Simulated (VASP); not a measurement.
# CoIr under changes of volume

One of the cells (12.962 Å³/atom); the others are scaled copies at fixed shape and fractional positions:

```
CELL_PARAMETERS angstrom
2.69235 0.00000 0.00000
-1.34618 2.33165 0.00000
0.00000 0.00000 4.12969
ATOMIC_POSITIONS crystal
Ir 0.66667 0.33333 0.50000
Co 0.00000 0.00000 0.00000
```

The cell comes from a database or a generator and needn't be the stable form of this composition.

| Item | Value |
| --- | --- |
| Program | VASP 6.6.1 |
| Functional | PBE |
| Potentials or basis | VASP PAW PBE potentials, release 64 (Ir, Co) |
| Cutoff | 520 eV |
| k mesh | 11 × 11 × 7 |
| Occupations | fermi-dirac, width 0.05 eV |
| Spin | collinear spin, ferromagnetic start |
| Starting moments | [0.6, 2.0] μB |

```tsv
volume (Å³/atom)	energy over the lowest point (meV/atom)	pressure (GPa)	moment (μB per cell)
11.946	72.58	24.3	1.33
12.200	40.21	17.1	1.48
12.454	?	?	?
12.962	0.00	0.5	1.95
13.216	2.74	-4.1	2.05
13.471	12.31	-8.2	2.14
```

Question: What does the run at 12.454 Å³/atom give?

Answer: Energy over the lowest point 18.24 meV/atom; pressure 11.1 GPa; moment 1.67 μB per cell.

Worked out: A Birch-Murnaghan fit of order 3 (a polynomial in V^(-2/3)) to the other rows has its minimum at 12.99 Å³/atom with B0 = V·E''(V) = 240 GPa and B' = 4.0 at fixed shape and positions, which overstates the stiffness. It gives 17.94 meV/atom at 12.454 Å³/atom, against the run's 18.24, and -dE/dV = 11.1 GPa, against 11.1. A parabola through the other rows of the moment, of slope 0.61 μB per Å³/atom there, gives 1.66 μB, against the run's 1.67.

Energies are extrapolated to zero smearing.

Run times: 5 timed runs behind this (PBE equation of state; inputs of 2 atoms) took 30 to 34 s of wall time each (median 33 s), on one MPI rank of Intel Xeon 6975P-C (Granite Rapids). Launch command: `mpirun -np 1 vasp_std > vasp.out`. The hosts were shared with other jobs.
